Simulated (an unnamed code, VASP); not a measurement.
# GaCo: VASP beside the unnamed code

Aim: how closely do two programs agree when they are given the same cell, functional and k mesh?

Main program and level: unnamed code; plane waves, with VASP 6.6.1 beside it; single point at PBE and single point at PBE, DFT+U.

### 1. Set-up

Symmetry: Pm-3m, No. 221, cubic system. The conventional cell has a = 2.878 Å, b = 2.878 Å, c = 2.878 Å, α = 90.00°, β = 90.00°, γ = 90.00°. Nearest to Ga lie 8 Co at 2.49 Å. Co has 8 Ga at 2.49 Å nearest. Farther neighbours are not listed.

Structure file:

```cif
data_structure
_symmetry_space_group_name_H-M 'Pm-3m'
_symmetry_Int_Tables_number 221
_cell_length_a 2.8780
_cell_length_b 2.8780
_cell_length_c 2.8780
_cell_angle_alpha 90.000
_cell_angle_beta 90.000
_cell_angle_gamma 90.000
_cell_volume 23.84
loop_
_atom_site_label
_atom_site_type_symbol
_atom_site_symmetry_multiplicity
_atom_site_Wyckoff_symbol
_atom_site_fract_x
_atom_site_fract_y
_atom_site_fract_z
_atom_site_occupancy
Ga1 Ga 1 b 0.50000 0.50000 0.50000 1
Co1 Co 1 a 0.00000 0.00000 0.00000 1
```

### 2. VASP: single point, PBE

With cell and atoms fixed, the geometry can't cause a difference; cores, projectors, grids and the points listed under the comparison can.

Lines of VASP's logs that name or quote its potential files are left out.

Input file INCAR:

```
SYSTEM = GaCo
PREC = Accurate
ENCUT = 350
EDIFF = 1E-06
NELM = 150
ISMEAR = 1
SIGMA = 0.05
LREAL = .FALSE.
ALGO = Normal
GGA = PE
NBANDS = 21
ISPIN = 2
MAGMOM = 0 0 2 -2
LASPH = .TRUE.
LMAXMIX = 4
LORBIT = 11
LWAVE = .FALSE.
LCHARG = .FALSE.
AMIX = 0.2
BMIX = 1E-04
AMIX_MAG = 0.8
BMIX_MAG = 1E-04
NEDOS = 1200
```

Input file POSCAR:

```
GaCo
1.0
    2.8780000000      0.0000000000      0.0000000000
    0.0000000000      2.8780000000      0.0000000000
    0.0000000000      0.0000000000      5.7560000000
Ga Co
2 2
Direct
    0.5000000000      0.5000000000      0.2500000000
    0.5000000000      0.5000000000      0.7500000000
    0.0000000000      0.0000000000      0.0000000000
    0.0000000000      0.0000000000      0.5000000000
```

Input file KPOINTS:

```
Automatic mesh
0
Gamma
6 6 3
0 0 0
```

Potentials, in the order of the species: Ga and Co (PBE family, release 64).

On the command line:

```
> mpirun -np 1 vasp_std
```

Numbers of over 12 decimals in the logs are rounded to 6 here.

Log:

```text
[banner, memory and clock lines left out]
running    1 mpi-ranks, on    1 nodes
 distrk:  each k-point on    1 cores,    1 groups
 distr:  one band on    1 cores,    1 groups

 POSCAR found type information on POSCAR GaCo
 POSCAR found :  2 types and       4 ions
 LDA part: xc-table for (Slater+PW92), standard interpolation
 POSCAR, INCAR and KPOINTS ok, starting setup
 FFT: planning ... GRIDC
 FFT: planning ... GRID_SOFT
 FFT: planning ... GRID
 WAVECAR not read
 entering main loop
       N       E                     dE             d eps       ncg     rms          rms(c)
DAV:   1     0.105747104686E+03    0.10575E+03   -0.79466E+03  1712   0.917E+02
DAV:   2    -0.181349806523E+02   -0.12388E+03   -0.11713E+03  1695   0.221E+02
DAV:   3    -0.226160587484E+02   -0.44811E+01   -0.43863E+01  2067   0.525E+01
DAV:   4    -0.226812362900E+02   -0.65178E-01   -0.65094E-01  2002   0.557E+00
DAV:   5    -0.226833271026E+02   -0.20908E-02   -0.20907E-02  2047   0.102E+00    0.154E+01
DAV:   6    -0.214005587686E+02    0.12828E+01   -0.90360E+00  1972   0.453E+01    0.779E+00
DAV:   7    -0.212114364609E+02    0.18912E+00   -0.81418E-01  2038   0.159E+01    0.537E+00
DAV:   8    -0.211301402991E+02    0.81296E-01   -0.27984E-01  2551   0.819E+00    0.214E+00
DAV:   9    -0.211146713720E+02    0.15469E-01   -0.45662E-02  1915   0.210E+00    0.100E+00
DAV:  10    -0.211090248309E+02    0.56465E-02   -0.72991E-03  1996   0.885E-01    0.346E-01
DAV:  11    -0.211096135054E+02   -0.58867E-03   -0.24068E-03  2193   0.572E-01    0.203E-01
DAV:  12    -0.211097641567E+02   -0.15065E-03   -0.20877E-03  2575   0.515E-01    0.864E-02
DAV:  13    -0.211097517941E+02    0.12363E-04   -0.22562E-04  2293   0.130E-01    0.317E-02
DAV:  14    -0.211097646563E+02   -0.12862E-04   -0.29389E-05  2372   0.528E-02    0.144E-02
DAV:  15    -0.211097686833E+02   -0.40270E-05   -0.10209E-05  2184   0.256E-02    0.673E-03
DAV:  16    -0.211097684572E+02    0.22612E-06   -0.53932E-06  1139   0.271E-02
   1 F= -.21109768E+02 E0= -.21109436E+02  d E =-.998709E-03  mag=     0.0000
```

Parts of OUTCAR (step 2):

```text
ion  position               nearest neighbor table
   1  0.500  0.500  0.250-   3 2.49   4 2.49   3 2.49   4 2.49   3 2.49   4 2.49   3 2.49   4 2.49
                             2 2.88   2 2.88
   2  0.500  0.500  0.750-   3 2.49   4 2.49   3 2.49   4 2.49   3 2.49   4 2.49   3 2.49   4 2.49
                             1 2.88   1 2.88
   3  0.000  0.000  0.000-   1 2.49   2 2.49   1 2.49   2 2.49   1 2.49   2 2.49   1 2.49   2 2.49
                             4 2.88   4 2.88
   4  0.000  0.000  0.500-   1 2.49   2 2.49   1 2.49   2 2.49   1 2.49   2 2.49   1 2.49   2 2.49
                             3 2.88   3 2.88

  LATTYP: Found a simple tetragonal cell.
 ALAT       =     2.8780000000
 C/A-ratio  =     2.0000000000

 Subroutine GETGRP returns: Found 16 space group operations
 (whereof 16 operations were pure point group operations)

The static configuration has the point symmetry D_4h.

 Found     20 irreducible k-points:

   k-points           NKPTS =     20   k-points in BZ     NKDIM =     20   number of bands    NBANDS=     21

   dimension x,y,z NGX =    18 NGY =   18 NGZ =   36
   dimension x,y,z NGXF=    36 NGYF=   36 NGZF=   72

   ENCUT  =  350.0 eV  25.72 Ry    5.07 a.u.   4.39  4.39  8.78*2*pi/ulx,y,z

   NELECT =      24.0000    total number of electrons

 k-points in reciprocal lattice and weights: Automatic mesh
   0.00000000  0.00000000  0.00000000       0.009
   0.16666667  0.00000000  0.00000000       0.037
   0.33333333  0.00000000  0.00000000       0.037
   0.50000000  0.00000000  0.00000000       0.019
   0.16666667  0.16666667  0.00000000       0.037
   0.33333333  0.16666667  0.00000000       0.074
   0.50000000  0.16666667  0.00000000       0.037
   0.33333333  0.33333333  0.00000000       0.037
   0.50000000  0.33333333  0.00000000       0.037
[...]
0.50000000  0.33333333  0.33333333       0.074
   0.50000000  0.50000000  0.33333333       0.019

 average (electrostatic) potential at core
       1  -9.7940       2  -9.7940       3 -80.7675       4 -80.7675

 E-fermi :   7.4909

 spin component 1
 k-point     1 :       0.0000    0.0000    0.0000
  band No.  band energies     occupation
    ...
      8       5.8072      1.00000
      9       6.7248      1.00000
     10       6.8474      1.00000
     11       6.8474      1.00000
     12       6.9363      1.00000
     13       7.6984     -0.00000
     14      12.8301      0.00000
     15      12.8301      0.00000
     16      12.8312      0.00000
     17      18.3158      0.00000
    ...

 k-point     2 :       0.1667    0.0000    0.0000
  band No.  band energies     occupation
    ...
      8       5.9282      1.00000
      9       6.4768      1.00000
     10       6.5426      1.00000
     11       6.7466      1.00000
     12       6.8530      1.00000
     13       7.6793     -0.00000
     14      10.0972      0.00000
     15      13.7181      0.00000
     16      13.7193      0.00000
     17      14.3018      0.00000
    ...

 k-point     3 :       0.3333    0.0000    0.0000
  band No.  band energies     occupation
    ...
      9       6.0395      1.00000
     10       6.1716      1.00000
     11       6.4683      1.00000
     12       6.8670      1.00000
     13       7.4876      0.55614
     14       8.0074     -0.00000
     15      11.0297      0.00000
     16      12.3737      0.00000
     17      15.9415      0.00000
     18      15.9431      0.00000
    ...

 k-point     4 :       0.5000    0.0000    0.0000
  band No.  band energies     occupation
    ...
      9       5.8231      1.00000
     10       6.2931      1.00000
     11       6.3443      1.00000
     12       6.8770      1.00000
     13       7.1936      1.00000
     14       7.8298     -0.00000
     15       9.8850      0.00000
     16      10.7570      0.00000
     17      18.3157      0.00000
     18      18.3170      0.00000
    ...

 k-point     5 :       0.1667    0.1667    0.0000
  band No.  band energies     occupation
    ...
      8       6.1351      1.00000
      9       6.2750      1.00000
     10       6.5458      1.00000
     11       6.5585      1.00000
     12       6.7105      1.00000
     13       7.7254     -0.00000
     14      10.4529      0.00000
     15      11.1438      0.00000
     16      14.4826      0.00000
     17      14.4926      0.00000
    ...

 k-point     6 :       0.3333    0.1667    0.0000
  band No.  band energies     occupation
    ...
      8       5.8403      1.00000
      9       6.1116      1.00000
     10       6.5054      1.00000
     11       6.6539      1.00000
     12       6.9535      1.00000
     13       7.7006     -0.00000
     14       8.1944     -0.00000
     15      11.0929      0.00000
     16      12.5767      0.00000
     17      12.7229      0.00000
    ...

  Total        0.3551048      0.3551048     -0.2312593      0.0000000     -0.0000000      0.0000000
  in kB       11.9334170     11.9334170     -7.7715463      0.0000000     -0.0000000      0.0000000
  external PRESSURE =       5.3650959 kB  Pullay stress =       0.0000000 kB

  energy-cutoff  :      350.00
  volume of cell :       47.68
      direct lattice vectors                 reciprocal lattice vectors
     2.878000000  0.000000000  0.000000000     0.347463516  0.000000000  0.000000000
     0.000000000  2.878000000  0.000000000     0.000000000  0.347463516  0.000000000
     0.000000000  0.000000000  5.756000000     0.000000000  0.000000000  0.173731758

 POSITION                                       TOTAL-FORCE (eV/Angst)
 -----------------------------------------------------------------------------------
      1.43900      1.43900      1.43900         0.000000     -0.000000     -0.000000
      1.43900      1.43900      4.31700         0.000000     -0.000000     -0.000000
      0.00000      0.00000      0.00000         0.000000      0.000000     -0.000000
      0.00000      0.00000      2.87800         0.000000      0.000000      0.000000
 -----------------------------------------------------------------------------------
    total drift:                                0.000000      0.000000      0.000000

  FREE ENERGIE OF THE ION-ELECTRON SYSTEM (eV)
  ---------------------------------------------------
  free  energy   TOTEN  =       -21.1097684572 eV

  energy  without entropy=      -21.1087697482  energy(sigma->0) =      -21.10943555

 total charge
# of ion       s       p       d       tot
------------------------------------------
    1        1.070   1.362   0.229   2.661
    2        1.070   1.362   0.229   2.661
    3        0.388   0.448   7.497   8.334
    4        0.388   0.448   7.497   8.334
--------------------------------------------------
tot          2.916   3.620  15.454  21.990

 magnetization (x)
# of ion       s       p       d       tot
------------------------------------------
    1        0.000   0.000   0.000   0.000
    2        0.000   0.000   0.000   0.000
    3        0.002  -0.007   0.397   0.392
    4       -0.002   0.007  -0.397  -0.392
--------------------------------------------------
tot          0.000   0.000   0.000   0.000

[... 1 further part left out ...]
```

The magnetic state follows from one typed start and may not be the lowest. The k-mesh is coarse for a metal.

### 3. The unnamed code: single point, PBE

The unnamed code runs on its default PAW (the set named soft_2) files.

The same cell, functional, mesh and smearing now go to the unnamed code, which takes its cutoff from its data sets.

Input file input.yaml:

```yaml
crystal:
  lattice:
    - [2.878, 0.0, 0.0]
    - [0.0, 2.878, 0.0]
    - [0.0, 0.0, 5.756]
  atoms:
    - { symbol: Ga, position: [0.5, 0.5, 0.25] }
    - { symbol: Ga, position: [0.5, 0.5, 0.75] }
    - { symbol: Co, position: [0.0, 0.0, 0.0], spin: 2.0 }
    - { symbol: Co, position: [0.0, 0.0, 0.5], spin: -2.0 }
hamiltonian:
  xc: pbe
  pseudopotentials: { kind: paw }
magnetization:
  spin_polarized: true
kpoints:
  mp_grid: { grid: [6, 6, 3] }
scf:
  occupations: { method: methfessel_paxton, width: 0.05 }
  n_extra_bands: 9
output:
  forces: true
  stress: true
  eigenvalues: true
```

On the command line:

```
> dft run input.yaml --threads 2 --pin off --max-ram 4608MiB --backend cpu --events-out ev --progress --plain --runs-dir out
```

Log:

```text
scf.n_extra_bands = 9 over 30 filled bands (N_el = 60.0): the run solves 39 bands
Engine: dft, aarch64-unknown-linux-gnu
Pseudopotentials: kind: paw
Pseudopotential: Ga, paw, valence charge 13, recommended cutoff 420 eV (normal), Ga.paw
Pseudopotential: Co, paw, valence charge 17, recommended cutoff 420 eV (normal), Co.paw
Functional definition: PBE
  parameter kappa = 0.804
  parameter beta = 0.066725
  exchange = pbe_x(kappa = kappa, mu = beta*pi^2/3)
  correlation = pbe_c(beta = beta)
Crystal: 4 atoms, lattice volume = 47.676 Å³
Basis set: ecut = 420 eV, 927 PW (Γ), exchange–correlation on 40×40×80 points (8 copies of the dense FFT grid, shifted against one another)
Bands: 39, of which v1, the nominal top of the filled ones, is band 30 counted from 1 (29 counted from 0)
Symmetry: 16 space group operations
Space group: P4/mmm (ITA 123), of the structure as read, at distance tolerance 3.6e-5 Å
Magnetic group: BNS 123.348 (UNI 1008), of the structure as read, at distance tolerance 3.6e-5 Å
k-points: 20 of 108
Non-local potential: Ga, projectors of the file, l = 0: 2, l = 1: 2, l = 2: 3, l = 3: 1
Non-local potential: Co, projectors of the file, l = 0: 3, l = 1: 2, l = 2: 3, l = 3: 1
PAW form: soft (Blöchl's): semilocal exchange-correlation on the pseudo side does not see the compensation charge
PAW one-centre angular grid: Ga, 590 points (default); XC on 64 Gauss nodes
PAW one-centre angular grid: Co, 590 points (default); XC on 64 Gauss nodes
Initial density: superposition of atomic densities (chi_scale 0.1, normalization cell)
Starting moments: Σ|m| = 4 μB on 2 of 4 sites
Starting magnetic order: antiferromagnet; a translation exchanges its spin sublattices: spin-degenerate at every k-point
Initial wavefunctions: pseudopotential atomic-orbital guess
Functional: x = pbe(κ = 0.804, μ = 0.219515), c = pbe(β = 0.066725)
iter 1 solved again at ethr=1.79e-3 eV; its pass at ethr=3.10e-3 eV (dr2=1.07e0 eV) is discarded
SCF iter   1: F=—  HF=-17816.735414 eV  |F-HF|=—  |Δ(HF+E_count)|=         —  Δρ=1.17e-1 (↑1.17e-1 ↓1.17e-1)  dr2=1.08e0  dr2_m=5.61e0  M=0.000 μB ∫|m|=1.548 μB  β_m=0.30  ethr=1.79e-3  ⟨swp⟩=1.1  Hψ=3650  notcnv=0
Mixer restart at iter 1: flushing history
preconditioner: auto → Kerker (q_TF=auto, 2.835 Å⁻¹)  [metal: Δε(μ)=0.054 eV  Ē_g=13.422 eV  σ=0.050 eV  W_gap=0.46  n_scr=16 (ndim 8)  ℏωp=35.7 eV  f_vac=0.000  D(μ)=1.57/eV (n_scr^D=8)]
spin=Collinear: Kerker preconditioning applied to the charge; magnetization (m = ρ↑ − ρ↓) channel mixes plain (no charge-response kernel on spin).
SCF iter   2: F=—  HF=-17817.045376 eV  |F-HF|=—  |Δ(HF+E_count)|=   3.10e-1  Δρ=8.92e-2 (↑8.92e-2 ↓8.92e-2)  dr2=7.30e-1  dr2_m=3.31e0  M=0.000 μB ∫|m|=1.392 μB  β_m=0.65  ethr=1.79e-3  ⟨swp⟩=2.6  Hψ=1240  notcnv=0
SCF iter   3: F=—  HF=-17819.882261 eV  |F-HF|=—  |Δ(HF+E_count)|=    2.84e0  Δρ=3.79e-2 (↑3.79e-2 ↓3.79e-2)  dr2=5.52e-1  dr2_m=2.91e-1  M=0.000 μB ∫|m|=1.021 μB  β_m=0.64  ethr=1.22e-3  ⟨swp⟩=3.0  Hψ=1780  notcnv=0  defer=60
SCF iter   4: F=—  HF=-17819.457754 eV  |F-HF|=—  |Δ(HF+E_count)|=   4.25e-1  Δρ=1.25e-2 (↑1.25e-2 ↓1.25e-2)  dr2=3.64e-1  dr2_m=1.44e-3  M=0.000 μB ∫|m|=0.918 μB  β_m=0.69  ethr=9.21e-4  ⟨swp⟩=2.9  Hψ=1667  notcnv=0  defer=56
SCF iter   5: F=—  HF=-17819.389976 eV  |F-HF|=—  |Δ(HF+E_count)|=   6.78e-2  Δρ=5.67e-3 (↑5.67e-3 ↓5.67e-3)  dr2=2.15e-2  dr2_m=3.10e-4  M=0.000 μB ∫|m|=0.905 μB  β_m=0.64  ethr=6.07e-4  ⟨swp⟩=2.5  Hψ=1306  notcnv=0  defer=56
SCF iter   6: F=—  HF=-17819.391094 eV  |F-HF|=—  |Δ(HF+E_count)|=   1.12e-3  Δρ=6.10e-3 (↑6.10e-3 ↓6.10e-3)  dr2=3.35e-2  dr2_m=1.16e-4  M=0.000 μB ∫|m|=0.904 μB  β_m=0.82  ethr=3.58e-5  ⟨swp⟩=2.0  Hψ=1508  notcnv=0  defer=54
SCF iter   7: F=—  HF=-17819.397125 eV  |F-HF|=—  |Δ(HF+E_count)|=   6.03e-3  Δρ=1.26e-3 (↑1.26e-3 ↓1.26e-3)  dr2=8.88e-4  dr2_m=3.25e-4  M=0.000 μB ∫|m|=0.907 μB  β_m=0.91  ethr=3.58e-5  ⟨swp⟩=2.0  Hψ=1506  notcnv=0  defer=54
SCF iter   8: F=—  HF=-17819.397584 eV  |F-HF|=—  |Δ(HF+E_count)|=   4.59e-4  Δρ=4.61e-4 (↑4.61e-4 ↓4.61e-4)  dr2=2.88e-4  dr2_m=7.42e-7  M=0.000 μB ∫|m|=0.912 μB  β_m=0.95  ethr=1.48e-6  ⟨swp⟩=2.0  Hψ=1409  notcnv=0  defer=54
SCF iter   9: F=—  HF=-17819.396262 eV  |F-HF|=—  |Δ(HF+E_count)|=         —  Δρ=1.72e-4 (↑1.72e-4 ↓1.72e-4)  dr2=1.60e-5  dr2_m=4.70e-6  M=0.000 μB ∫|m|=0.913 μB  β_m=0.95  ethr=4.80e-7  ⟨swp⟩=2.0  Hψ=870  notcnv=0  defer=54
Mixer restart at iter 9: flushing history
iteration 9: the input's own smearing fills from here on; a Gaussian of 0.05 eV has filled iterations ahead of it
SCF iter  10: F=—  HF=-17819.396264 eV  |F-HF|=—  |Δ(HF+E_count)|=   2.37e-6  S|Δr|=    0.00e0  Δρ=1.66e-4 (↑1.66e-4 ↓1.66e-4)  dr2=2.53e-5  dr2_m=1.33e-6  M=0.000 μB ∫|m|=0.915 μB  β_m=0.95  ethr=2.67e-8  ⟨swp⟩=2.0  Hψ=1326  notcnv=0  defer=54
SCF iter  11: F=—  HF=-17819.396266 eV  |F-HF|=—  |Δ(HF+E_count)|=   1.72e-6  S|Δr|=    0.00e0  Δρ=1.84e-4 (↑1.84e-4 ↓1.84e-4)  dr2=3.88e-5  dr2_m=5.45e-7  M=0.000 μB ∫|m|=0.915 μB  β_m=0.73  ethr=2.67e-8  ⟨swp⟩=2.0  Hψ=1326  notcnv=0  defer=54
SCF iter  12: F=—  HF=-17819.396260 eV  |F-HF|=—  |Δ(HF+E_count)|=   5.54e-6  S|Δr|=    0.00e0  Δρ=3.46e-5 (↑3.46e-5 ↓3.46e-5)  dr2=1.24e-7  dr2_m=4.75e-7  M=0.000 μB ∫|m|=0.915 μB  β_m=0.82  ethr=2.67e-8  ⟨swp⟩=2.0  Hψ=914  notcnv=0  defer=54
SCF iter  13: F=—  HF=-17819.396261 eV  |F-HF|=—  |Δ(HF+E_count)|=   2.81e-7  S|Δr|=    0.00e0  Δρ=2.92e-5 (↑2.92e-5 ↓2.92e-5)  dr2=7.95e-7  dr2_m=1.10e-7  M=0.000 μB ∫|m|=0.916 μB  β_m=0.82  ethr=1.67e-10  ⟨swp⟩=9.6  Hψ=3678  notcnv=0
SCF iter  14: F=—  HF=-17819.396260 eV  |F-HF|=—  |Δ(HF+E_count)|=   1.39e-7  S|Δr|=    0.00e0  Δρ=1.24e-5 (↑1.24e-5 ↓1.24e-5)  dr2=1.48e-7  dr2_m=8.97e-9  M=0.000 μB ∫|m|=0.916 μB  β_m=0.72  ethr=2.07e-10  ⟨swp⟩=2.2  Hψ=1168  notcnv=0
SCF iter  15: F=-17819.396260 eV  HF=-17819.396260 eV  |F-HF|=2.23e-8  |Δ(HF+E_count)|=   4.64e-8  S|Δr|=    0.00e0  Δρ=6.37e-6 (↑6.37e-6 ↓6.37e-6)  dr2=3.93e-8  dr2_m=1.13e-9  M=0.000 μB ∫|m|=0.917 μB  ethr=1.67e-10  ⟨swp⟩=5.0  Hψ=2833  notcnv=0
SCF 1 converged in 15 iterations: F = -17819.396260 eV  dr2 = 3.93e-8
  greatest PAW one-centre occupation: 1.001 electrons in one spin orbital (limit 2), on the Co atom at site 3 (counted from 0), in its partial waves of l = 1
this state was not tested for a lower state beside it, because cold or Methfessel-Paxton smearing, or corrected tetrahedra, fill the levels in a way that the test cannot read (fill_not_monotonic; see scf.lower_state_search)
SCF converged after 15 iterations
Magnetization: 0.0000 μB (30.0000 up, 30.0000 down)
Absolute magnetization: 0.9185 μB (∫|ρ↑−ρ↓|, with the PAW one-centre terms)
Spin contamination: 0.2532 ħ² per cell (⟨S²⟩ above its minimum at these occupations)
Per-site moments (μB) at R_I (Å): [(-3.224411147847221e-18, 1.028124), (6.809657170322277e-18, 1.028124), (0.408510, 1.028124), (-0.408510, 1.028124)]
Free energy (F): -17819.396260 eV
Harris-Foulkes:  -17819.396260 eV  (|F-HF|=2.23e-8)
Internal energy: -17819.395272 eV  (E = F + TS)
E sigma→0 (E₀):  -17819.396013 eV
Entropy (-TS):   -0.000988 eV (-0.247 meV/atom)
Fermi energy:    16.815242 eV
--- Per-component energies (eV) ---
  E_band       = -433.176361
  E_kinetic    = 1146.758063
  E_local      = -8965.927500  (includes V_loc(G=0)·N_el)
  E_nonlocal   = 1769.200210
  E_hartree    = 3980.643987
  E_xc         = -457.939671
  E_vxc        = -529.062421  (∫ρ·V_xc dr)
  E_paw        = -7016.897482  (= ΣΔE_a)
  E_vpaw       = -1815.411649  (= ΣTr[D̂ρ^β])
  E_aug_tail   = -0.000065  (compensation charges beyond the density's cutoff)
  E_ewald      = -8275.232815
  E_smearing   = -0.000988  (= −TS)
  E_closure    = -0.000000  (closes the sum)
  Σ components = -17819.396260   (vs F -17819.396260, Δ=0.00e0)
--- Forces (eV/Å), atoms counted from 1 ---
  atom   1  Ga     0.00000000     0.00000000    -0.00000000
  atom   2  Ga     0.00000000     0.00000000     0.00000000
  atom   3  Co    -0.00000000     0.00000000     0.00000000
  atom   4  Co    -0.00000000     0.00000000     0.00000000
  max |Σ_I F_I| component: 1.62e-27 eV/Å
--- Stress (GPa, compression-positive) ---
        1.775565       0.000000       0.000000
        0.000000       1.775565       0.000000
        0.000000       0.000000      -0.249213
  P = ⅓ Tr σ = 1.1006 GPa (11.006 kbar)
--- Band table (eV; the first three rows and the last of 40) ---
  k-point 0 ↑: bands = [... 26 lower, 16.0545, 16.1828, 16.1828, 16.2723, 17.0282, 22.0871, 22.0871, 22.0880, ... 5 higher]
  k-point 1 ↑: bands = [... 26 lower, 15.8905, 15.8905, 16.0545, 16.2723, 17.2476, 19.3770, 22.9726, 22.9726, ... 5 higher]
  k-point 2 ↑: bands = [... 26 lower, 15.8044, 15.8724, 16.0814, 16.1875, 17.0088, 19.3759, 22.9723, 22.9733, ... 5 higher]
  k-point 19 ↓: bands = [... 26 lower, 16.2866, 16.5329, 16.5329, 17.0747, 18.3158, 18.4714, 18.4714, 19.0073, ... 5 higher]
```

Elapsed: 6.4 s, on 2 threads of Arm Neoverse N1, shared host; peak memory 0.37 GiB.

The column dr2 measures how far the density is from self-consistency, as an energy; F and HF (Harris–Foulkes) agree once it is small.

The run ends at a pressure of 1.10 GPa.

### 4. Differences

Known differences besides the PAW data sets themselves: the data sets hold 60 valence electrons in the unnamed code (default PAW (the set named soft_2) files) and 24 in VASP; the cutoff is 420 eV in the unnamed code and 350 eV in VASP; site moments are counted in spheres of each program's own size. Total energies have different zeros and are not compared.

The two programs side by side:

```csv
quantity,unnamed code,VASP,difference
pressure (GPa),1.10,0.54,+0.56
moment on Co3 (μB),0.41,0.39,+0.02
moment on Co4 (μB),-0.41,-0.39,-0.02
```

The unnamed code's pressure holds a Pulay correction of 0.13 GPa; VASP's holds none.

(Part 1 of 2 ends here.)

[Lines on the potential files, build, host, timing and source positions are cut from VASP's logs without a mark.]

[Logs are printed without paths, hosts, clocks, repeated set-up lines and the standing remarks that a program may print on its own settings, such as how far it seeks lower states.]

[Hosts, paths, dates, database ids (printed as entryN), source tags and the programs' standing remarks are cut or masked in the printed files.]
